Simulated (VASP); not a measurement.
# RuN2 (Pnnm) in VASP: a series of runs

Runs on RuN2. Level: r2SCAN+D3(BJ). Tasks: single point.

All numbers are computed with VASP 6.6.1; they aren't measurements. Logs are shortened: lines on timing, memory, paths and dates and some standing lists are left out, and cuts for length are marked.

### 1 The cell of the first run

Symmetry: Pnnm, No. 58, orthorhombic system. Conventional cell: a = 4.029 Å, b = 4.831 Å, c = 2.662 Å, α = 90.00°, β = 90.00°, γ = 90.00°. Within 2.7 Å of Ru (site symmetry 2/m) lie 6 N at 2.03 to 2.07 Å and 2 Ru at 2.66 Å. N (site symmetry m) has 1 N at 1.31 Å within 1.8 Å.

### 2 Single point, r2SCAN+D3(BJ)

File POSCAR:

```
RuN2
1.0
    4.0292551333      0.0000000000      0.0000000000
    0.0000000000      4.8306339575      0.0000000000
    0.0000000000      0.0000000000      2.6616255793
Ru N
2 4
Direct
    0.0000000000      0.0000000000      0.0000000000
    0.5000000000      0.5000000000      0.5000000000
    0.3793930000      0.9088430000      0.5000000000
    0.1206070000      0.4088430000      0.0000000000
    0.6206070000      0.0911570000      0.5000000000
    0.8793930000      0.5911570000      0.0000000000
```

File INCAR.step1:

```
PREC = Accurate
ENCUT = 520
ISMEAR = -1
SIGMA = 0.05
LREAL = False
LASPH = True
NELM = 60
NBANDS = 33
GGA = PE
ALGO = Normal
EDIFF = 1E-4
LWAVE = True
LCHARG = False
```

File INCAR.step2:

```
PREC = Accurate
ENCUT = 520
EDIFF = 1E-6
ISMEAR = -1
SIGMA = 0.05
LREAL = False
LASPH = True
NELM = 60
ALGO = Normal
ISIF = 2
LWAVE = False
LCHARG = False
METAGGA = R2SCAN
LMIXTAU = True
IVDW = 12
VDW_S6 = 1.0
VDW_S8 = 0.78981345
VDW_A1 = 0.49484001
VDW_A2 = 5.73083694
NBANDS = 33
ISTART = 1
```

File KPOINTS:

```
regular mesh
0
Gamma
  6 5 8
```

Potentials or basis: VASP PAW PBE potentials, release 64 (Ru_pv, N).

The run is started by

```console
> cat potpaw_PBE.64/Ru_pv/POTCAR potpaw_PBE.64/N/POTCAR > POTCAR
> cp INCAR.step1 INCAR
> mpirun -np 1 vasp_std > vasp.out
> cp INCAR.step2 INCAR
> mpirun -np 1 vasp_std > vasp.out
```

OUTCAR:

```text
PREC = Accurate
   ENCUT = 520
   EDIFF = 1E-6
   ISMEAR = -1
   LREAL = False
   LASPH = True
   NELM = 60
   ISIF = 2
   METAGGA = R2SCAN
   IVDW = 12
   ISTART = 1
 IVDW          = 12

 ion  position               nearest neighbor table
   1  0.000  0.000  0.000-   4 2.03   6 2.03   5 2.07   3 2.07   3 2.07   5 2.07
   2  0.500  0.500  0.500-   3 2.03   5 2.03   4 2.07   6 2.07   4 2.07   6 2.07
   3  0.379  0.909  0.500-   5 1.31   2 2.03   1 2.07   1 2.07
   4  0.121  0.409  0.000-   6 1.31   1 2.03   2 2.07   2 2.07
   5  0.621  0.091  0.500-   3 1.31   2 2.03   1 2.07   1 2.07
   6  0.879  0.591  0.000-   4 1.31   1 2.03   2 2.07   2 2.07

  LATTYP: Found a simple orthorhombic cell.
 ALAT       =     2.6616255793
 B/A-ratio  =     1.5138324356
 C/A-ratio  =     1.8149186704

  Lattice vectors:

 A1 = (   0.0000000000,   0.0000000000,   2.6616255793)
 A2 = (   4.0292551333,   0.0000000000,   0.0000000000)
 A3 = (   0.0000000000,   4.8306339575,   0.0000000000)

Analysis of symmetry for initial positions (statically):
=====================================================================
 Subroutine PRICEL returns:
 Original cell was already a primitive cell.

 Routine SETGRP: Setting up the symmetry group for a
 simple orthorhombic supercell.

 Subroutine GETGRP returns: Found  8 space group operations
 (whereof  4 operations were pure point group operations)
 out of a pool of  8 trial point group operations.

The static configuration has the point symmetry C_2h.
 The point group associated with its full space group is D_2h.

Analysis of symmetry for dynamics (positions and initial velocities):
=====================================================================
 Subroutine PRICEL returns:
 Original cell was already a primitive cell.

 Routine SETGRP: Setting up the symmetry group for a
 simple orthorhombic supercell.

 Subroutine GETGRP returns: Found  8 space group operations
 (whereof  4 operations were pure point group operations)
 out of a pool of  8 trial point group operations.

The dynamic configuration has the point symmetry C_2h.
 The point group associated with its full space group is D_2h.

 Subroutine INISYM returns: Found  8 space group operations
 (whereof  4 operations are pure point group operations),
 and found     1 'primitive' translations

----------------------------------------------------------------------------------------

                                     Primitive cell

  volume of cell :      51.8055

  direct lattice vectors                    reciprocal lattice vectors
     4.029255133  0.000000000  0.000000000     0.248184830  0.000000000  0.000000000
     0.000000000  4.830633957  0.000000000     0.000000000  0.207012166  0.000000000
     0.000000000  0.000000000  2.661625579     0.000000000  0.000000000  0.375710246

  length of vectors
     4.029255133  4.830633957  2.661625579     0.248184830  0.207012166  0.375710246

  position of ions in fractional coordinates (direct lattice)
     0.000000000  0.000000000  0.000000000
     0.500000000  0.500000000  0.500000000
     0.379393000  0.908843000  0.500000000
     0.120607000  0.408843000  0.000000000
     0.620607000  0.091157000  0.500000000
     0.879393000  0.591157000  0.000000000

  ion indices of the primitive-cell ions
   primitive index   ion index
                 1           1
                 2           2
                 3           3
                 4           4
                 5           5
                 6           6

----------------------------------------------------------------------------------------

 KPOINTS: regular mesh

Automatic generation of k-mesh.
 Grid dimensions read from file:
 generate k-points for:    6    5    8

 Generating k-lattice:

  Cartesian coordinates                     Fractional coordinates (reciprocal lattice)
     0.041364138  0.000000000  0.000000000     0.166666667  0.000000000  0.000000000
     0.000000000  0.041402433  0.000000000     0.000000000  0.200000000  0.000000000
     0.000000000  0.000000000  0.046963781     0.000000000  0.000000000  0.125000000

  Length of vectors
     0.041364138  0.041402433  0.046963781

  Shift w.r.t. Gamma in fractional coordinates (k-lattice)
     0.000000000  0.000000000  0.000000000

 Subroutine IBZKPT returns following result:
 ===========================================

 Found     60 irreducible k-points:

 Following reciprocal coordinates:
            Coordinates               Weight
  0.000000  0.000000  0.000000      1.000000
  0.166667  0.000000  0.000000      2.000000
  0.333333  0.000000  0.000000      2.000000
  0.500000  0.000000  0.000000      1.000000
  0.000000  0.200000  0.000000      2.000000
  0.166667  0.200000  0.000000      4.000000
[... 16 lines left out ...]
  0.333333  0.400000  0.125000      8.000000
  0.500000  0.400000  0.125000      4.000000
 [... further k-points ...]
   k-points           NKPTS =     60   k-points in BZ     NKDIM =     60   number of bands    NBANDS=     33
   number of dos      NEDOS =    301   number of ions     NIONS =      6
   total plane-waves  NPLWV =  21600
   dimension x,y,z NGX =    30 NGY =   36 NGZ =   20
   dimension x,y,z NGXF=    60 NGYF=   72 NGZF=   40
   ions per type =               2   4
   NGX,Y,Z   is equivalent  to a cutoff of  12.38, 12.39, 12.49 a.u.
   NGXF,Y,Z  is equivalent  to a cutoff of  24.76, 24.78, 24.98 a.u.
 SYSTEM =  unknown system
   PREC   = accura    normal or accurate (medium, high low for compatibility)
   ISTART =      1    job   : 0-new  1-cont  2-samecut
   ICHARG =      0    charge: 1-file 2-atom 10-const
   ISPIN  =      1    spin polarized calculation?
   LNONCOLLINEAR =      F non collinear calculations
   LSORBIT =      F    spin-orbit coupling
   LASPH  =      T    aspherical Exc in radial PAW
   ENCUT  =  520.0 eV  38.22 Ry    6.18 a.u.   7.49  8.98  4.95*2*pi/ulx,y,z
   NELM   =     60;   NELMIN=  2; NELMDL=  0     # of ELM steps
   EDIFF  = 0.1E-05   stopping-criterion for ELM
   LREAL  =      F    real-space projection
   EDIFFG = 0.1E-04   stopping-criterion for IOM
   NSW    =      0    number of steps for IOM
   IBRION =     -1    ionic relax: 0-MD 1-quasi-New 2-CG
   NFREE  =      0    steps in history (QN), initial steepest desc. (CG)
   ISIF   =      2    stress and relaxation
   ISYM   =      2    0-nonsym 1-usesym 2-fastsym
   POTIM  = 0.5000    time-step for ionic-motion
   TEBEG  =    0.0;   TEEND  =   0.0 temperature during run
   PSTRESS=    0.0 pullay stress
   NELECT =      48.0000    total number of electrons
   NUPDOWN=      -1.0000    fix difference up-down
   EMIN   =  10.00;   EMAX   =-10.00  energy-range for DOS
   EFERMI =   0.00;   METHOD = LEGACY
   ISMEAR =    -1;   SIGMA  =   0.05  broadening in eV -4-tet -1-fermi 0-gaus
   EFERMI_NEDOS =   21; number of points for ismear=-14 and -15
   IALGO  =     38    algorithm
   IMIX   =      4    mixing-type and parameters
     AMIX     =   0.40;   BMIX     =  1.00
     AMIX_MAG =   1.60;   BMIX_MAG =  1.00
  volume/ion in A,a.u.               =       8.63        58.27
  Fermi-wavevector in a.u.,A,eV,Ry     =   1.595989  3.015982 34.656510  2.547182
  Thomas-Fermi vector in A             =   2.693822
   LORBIT       =      0    0 simple, 1 ext, 2 COOP (PROOUT), +10 PAW based schemes
   METAGGA = R2SCAN    functional components
   LHFCALC =     F    Hartree Fock is set to
   AEXX    =    0.0000 exact exchange contribution
   IVDW    =    12    specifies the selected vdW correction
   LEPSILON=     F    determine dielectric tensor
   LRPA    =     F    only Hartree local field effects (RPA)
 non-spin polarized calculation
  energy-cutoff  :      520.00
  volume of cell :       51.81
 maximum number of plane-waves:      1418
 NGX is ok and might be reduce to    30
   NGX = 15   NGY = 17   NGZ =  9

 number of electron      48.0000012 magnetization

 Free energy of the ion-electron system (eV)
  ---------------------------------------------------
  ext. energy  EPLUGINS =         0.00000000
  ---------------------------------------------------
  free energy    TOTEN  =       -85.89933943 eV

  energy without entropy =      -85.88397870  energy(sigma->0) =      -85.89165906

 E-fermi :  10.1330     XC(G=0): -14.4815

 val. band max:       10.1220701638   @ k =   0.0000   0.2000   0.3750
 cond. band min:      10.1615630640   @ k =   0.3333   0.4000   0.0000
 fundamental gap:      0.0394929002
 Fermi energy:        10.1330018384

 k-point     1 :       0.0000    0.0000    0.0000
  band No.  band energies     occupation
      1     -33.9906      2.00000
      2     -33.9646      2.00000
      3     -33.9167      2.00000
      4     -33.8967      2.00000
      5     -33.7419      2.00000
      6     -33.6756      2.00000
[... 25 lines left out ...]
     32      19.2068      0.00000
     33      19.6312      0.00000

 k-point     2 :       0.1667    0.0000    0.0000
  band No.  band energies     occupation
      1     -33.9908      2.00000
      2     -33.9670      2.00000
      3     -33.9151      2.00000
      4     -33.8978      2.00000
      5     -33.7404      2.00000
      6     -33.6817      2.00000
[... 25 lines left out ...]
     32      19.2108      0.00000
     33      19.3531      0.00000
[... 754 lines left out ...]
     32      19.2045      0.00000
     33      19.3721      0.00000

 k-point    24 :       0.5000    0.4000    0.1250
  band No.  band energies     occupation
      1     -34.0093      2.00000
      2     -34.0093      2.00000
      3     -33.9789      2.00000
      4     -33.9789      2.00000
      5     -33.6967      2.00000
      6     -33.6967      2.00000
[... 25 lines left out ...]
     32      19.2039      0.00000
     33      20.3217      0.00000

 [... further k-points ...]

------------------------ aborting loop because EDIFF is reached ----------------------------------------

 Edisp (eV)   -0.88854

 E8    (eV) :    -0.2522

  FORCE on cell =-STRESS in cart. coord.  units (eV):
  Direction    XX          YY          ZZ          XY          YZ          ZX
  --------------------------------------------------------------------------------------
  -------------------------------------------------------------------------------------
  Total       4.67099     4.27061     3.52824     0.00000     0.00000     0.00000
  in kB     144.45866   132.07629   109.11715     0.00000     0.00000     0.00000
  external pressure =      128.55 kB  Pullay stress =        0.00 kB

 VOLUME and BASIS-vectors are now :
 -----------------------------------------------------------------------------
  energy-cutoff  :      520.00
  volume of cell :       51.81
      direct lattice vectors                 reciprocal lattice vectors
     4.029255133  0.000000000  0.000000000     0.248184830  0.000000000  0.000000000
     0.000000000  4.830633957  0.000000000     0.000000000  0.207012166  0.000000000
     0.000000000  0.000000000  2.661625579     0.000000000  0.000000000  0.375710246

 POSITION                                       TOTAL-FORCE (eV/Angst)
 -----------------------------------------------------------------------------------
      0.00000      0.00000      0.00000         0.000000      0.000000      0.000000
      2.01463      2.41532      1.33081         0.000000      0.000000      0.000000
      1.52867      4.39029      1.33081        -0.573903     -0.420594      0.000000
      0.48596      1.97497      0.00000         0.573903     -0.420594      0.000000
      2.50058      0.44035      1.33081         0.573903      0.420594      0.000000
      3.54330      2.85566      0.00000        -0.573903      0.420594      0.000000
 -----------------------------------------------------------------------------------
    total drift:                                0.000000      0.000000      0.000000

  FREE ENERGIE OF THE ION-ELECTRON SYSTEM (eV)
  ---------------------------------------------------
  free  energy   TOTEN  =       -86.7878752282 eV

  energy  without entropy=      -86.7725144969  energy(sigma->0) =      -86.78019486
```

Wall time 2.4 min (1 thread of Intel Xeon 6975P-C (Granite Rapids), shared host); peak memory 0.22 GiB.

Results:

```
Free energy                : -86.7879 eV
Pressure                   : 12.9 GPa
Largest force              : 0.712 eV/Å
Band gap on the k mesh     : zero (bands 24 and 25 overlap by 1.01 eV)
Dispersion energy per atom : -0.148 eV
```

Forces on the atoms (eV/Å):
```
Ru   0.000  0.000  0.000
Ru   0.000  0.000  0.000
N   -0.574 -0.421  0.000
N    0.574 -0.421  0.000
N    0.574  0.421  0.000
N   -0.574  0.421  0.000
```

Stress tensor (GPa, compression positive):
```
14.45  0.00  0.00
 0.00 13.21  0.00
 0.00  0.00 10.91
```

Caveat: the cell stands under pressure; the PAW data sets were made with another functional, which shifts forces and pressure a little.

### 3 Single point, r2SCAN+D3(BJ)

This run uses another cell than the first one, of 8.82 Å³/atom.

Changes to POSCAR since step 2:

```diff
@@ -2,5 +2,5 @@
 1.0
-    4.0292551333      0.0000000000      0.0000000000
-    0.0000000000      4.8306339575      0.0000000000
-    0.0000000000      0.0000000000      2.6616255793
+    4.0576311043      0.0000000000      0.0000000000
+    0.0000000000      4.8646536273      0.0000000000
+    0.0000000000      0.0000000000      2.6803700390
 Ru N
```

File INCAR.step1:

```
ALGO     = Normal         # electronic algorithm
EDIFF    = 1E-4           # SCF threshold, eV
ENCUT    = 520            # plane-wave cutoff, eV
GGA      = PE             # functional
ISMEAR   = -1             # smearing method
LASPH    = T              # aspherical terms in the spheres
LCHARG   = F              # write CHGCAR
LREAL    = F              # projectors in reciprocal space
LWAVE    = T              # write WAVECAR
NBANDS   = 33             # bands
NELM     = 100            # most SCF steps
PREC     = Accurate       # precision mode
SIGMA    = 0.05           # smearing width, eV
```

File INCAR.step2:

```
ALGO     = Normal         # electronic algorithm
EDIFF    = 1E-6           # SCF threshold, eV
ENCUT    = 520            # plane-wave cutoff, eV
ISIF     = 2              # what is computed and relaxed
ISMEAR   = -1             # smearing method
ISTART   = 1            
IVDW     = 12             # dispersion correction
LASPH    = T              # aspherical terms in the spheres
LCHARG   = F              # write CHGCAR
LMIXTAU  = T            
LREAL    = F              # projectors in reciprocal space
LWAVE    = F              # write WAVECAR
METAGGA  = R2SCAN         # meta-GGA
NBANDS   = 33             # bands
NELM     = 100            # most SCF steps
PREC     = Accurate       # precision mode
SIGMA    = 0.05           # smearing width, eV
VDW_A1   = 0.49484001   
VDW_A2   = 5.73083694   
VDW_S6   = 1.0          
VDW_S8   = 0.78981345
```

File KPOINTS:

```
k-points
0
Gamma
  6 5 8
```

Potentials or basis: VASP PAW PBE potentials, release 64 (Ru_pv, N).

The run is started by

```console
> cat potpaw_PBE.64/Ru_pv/POTCAR potpaw_PBE.64/N/POTCAR > POTCAR
> cp INCAR.step1 INCAR
> mpirun -np 1 vasp_std > vasp.out
> cp INCAR.step2 INCAR
> mpirun -np 1 vasp_std > vasp.out
```

Run time: 2.2 min. Hardware: 1 thread of Intel Xeon 6975P-C (Granite Rapids), shared host; peak memory 0.23 GiB.

Results (log left out):

- Free energy: -86.8498 eV
- Pressure: 4.7 GPa
- Largest force: 0.460 eV/Å
- Band gap on the k mesh: zero (bands 24 and 25 overlap by 0.99 eV)
- Dispersion energy per atom: -0.145 eV

Forces on the atoms (eV/Å):
```
Ru   0.000  0.000  0.000
Ru   0.000  0.000  0.000
N   -0.396 -0.234  0.000
N    0.396 -0.234  0.000
N    0.396  0.234  0.000
N   -0.396  0.234  0.000
```

Stress tensor (GPa, compression positive):
```
5.11 0.00 0.00
0.00 4.42 0.00
0.00 0.00 4.43
```

Levels at points of the mesh, in eV from the Fermi level:
```csv
k point,band 21,band 22,band 23,band 24,band 25,band 26,band 27,band 28
"(0.00, 0.00, 0.00)",-2.33,-1.76,-1.14,-0.37,-0.26,0.15,4.76,5.90
"(0.50, 0.00, 0.00)",-0.81,-0.81,-0.40,-0.40,2.28,2.28,2.88,2.88
"(0.00, 0.00, 0.50)",-0.84,-0.84,0.68,0.68,1.88,1.88,3.65,3.65
"(0.50, 0.00, 0.50)",-2.02,-2.02,-0.63,-0.63,2.67,2.67,5.00,5.00
```

Caveat: the cell stands under pressure; the PAW data sets were made with another functional, which shifts forces and pressure a little.

### 4 Single point, r2SCAN+D3(BJ)

This run uses another cell than the first one, of 9.00 Å³/atom.

Changes to POSCAR since step 3:

```diff
@@ -2,5 +2,5 @@
 1.0
-    4.0576311043      0.0000000000      0.0000000000
-    0.0000000000      4.8646536273      0.0000000000
-    0.0000000000      0.0000000000      2.6803700390
+    4.0856156514      0.0000000000      0.0000000000
+    0.0000000000      4.8982040229      0.0000000000
+    0.0000000000      0.0000000000      2.6988559338
 Ru N
```

File INCAR.step1:

```
  ALGO = Normal
  EDIFF = 1E-4
  ENCUT = 520
  GGA = PE
  ISMEAR = -1
  LASPH = T
  LCHARG = F
  LREAL = F
  LWAVE = T
  NBANDS = 33
  NELM = 60
  PREC = Accurate
  SIGMA = 0.05
```

File INCAR.step2:

```
  ALGO = Normal
  EDIFF = 1E-7
  ENCUT = 520
  ISIF = 2
  ISMEAR = -1
  ISTART = 1
  IVDW = 12
  LASPH = T
  LCHARG = T
  LELF = T
  LMIXTAU = T
  LREAL = F
  LVHAR = T
  LWAVE = F
  METAGGA = R2SCAN
  NBANDS = 33
  NELM = 60
  PREC = Accurate
  SIGMA = 0.05
  VDW_A1 = 0.49484001
  VDW_A2 = 5.73083694
  VDW_S6 = 1.0
  VDW_S8 = 0.78981345
```

KPOINTS is that of step 3.

The run is started by

```console
> cat potpaw_PBE.64/Ru_pv/POTCAR potpaw_PBE.64/N/POTCAR > POTCAR
> cp INCAR.step1 INCAR
> mpirun -np 1 vasp_std > vasp.out
> cp INCAR.step2 INCAR
> mpirun -np 1 vasp_std > vasp.out
```

It took 2.4 min on 1 thread of Intel Xeon 6975P-C (Granite Rapids), shared host; peak memory 0.23 GiB.

Results (log left out):

```yaml
Free_energy: -86.8582 eV
Pressure: -2.6 GPa
Largest_force: 0.234 eV/Å
Band_gap_on_the_k_mesh: zero (bands 24 and 25 overlap by 0.96 eV)
Dispersion_energy_per_atom: -0.142 eV
```

Forces in eV/Å, atoms in the order of the input:
```
Ru   0.000  0.000  0.000
Ru   0.000  0.000  0.000
N   -0.227 -0.057  0.000
N    0.227 -0.057  0.000
N    0.227  0.057  0.000
N   -0.227  0.057  0.000
```

Stress tensor (GPa, compression positive):
```
-3.22  0.00  0.00
 0.00 -3.41  0.00
 0.00  0.00 -1.30
```

Levels at points of the mesh, in eV from the Fermi level:
```csv
k point,band 20,band 21,band 22,band 23,band 24,band 25,band 26,band 27,band 28,band 29
"(0.00, 0.00, 0.00)",-2.71,-2.25,-1.71,-1.11,-0.36,-0.25,0.14,4.60,5.77,5.87
"(0.50, 0.00, 0.00)",-2.23,-0.78,-0.78,-0.39,-0.39,2.22,2.22,2.83,2.83,5.03
"(0.00, 0.00, 0.50)",-2.47,-0.81,-0.81,0.67,0.67,1.81,1.81,3.52,3.52,4.84
"(0.50, 0.00, 0.50)",-3.80,-1.95,-1.95,-0.61,-0.61,2.58,2.58,4.84,4.84,7.23
```

Caveat: the PAW data sets were made with another functional, which shifts forces and pressure a little.

(Part 1 of 2 ends here.)
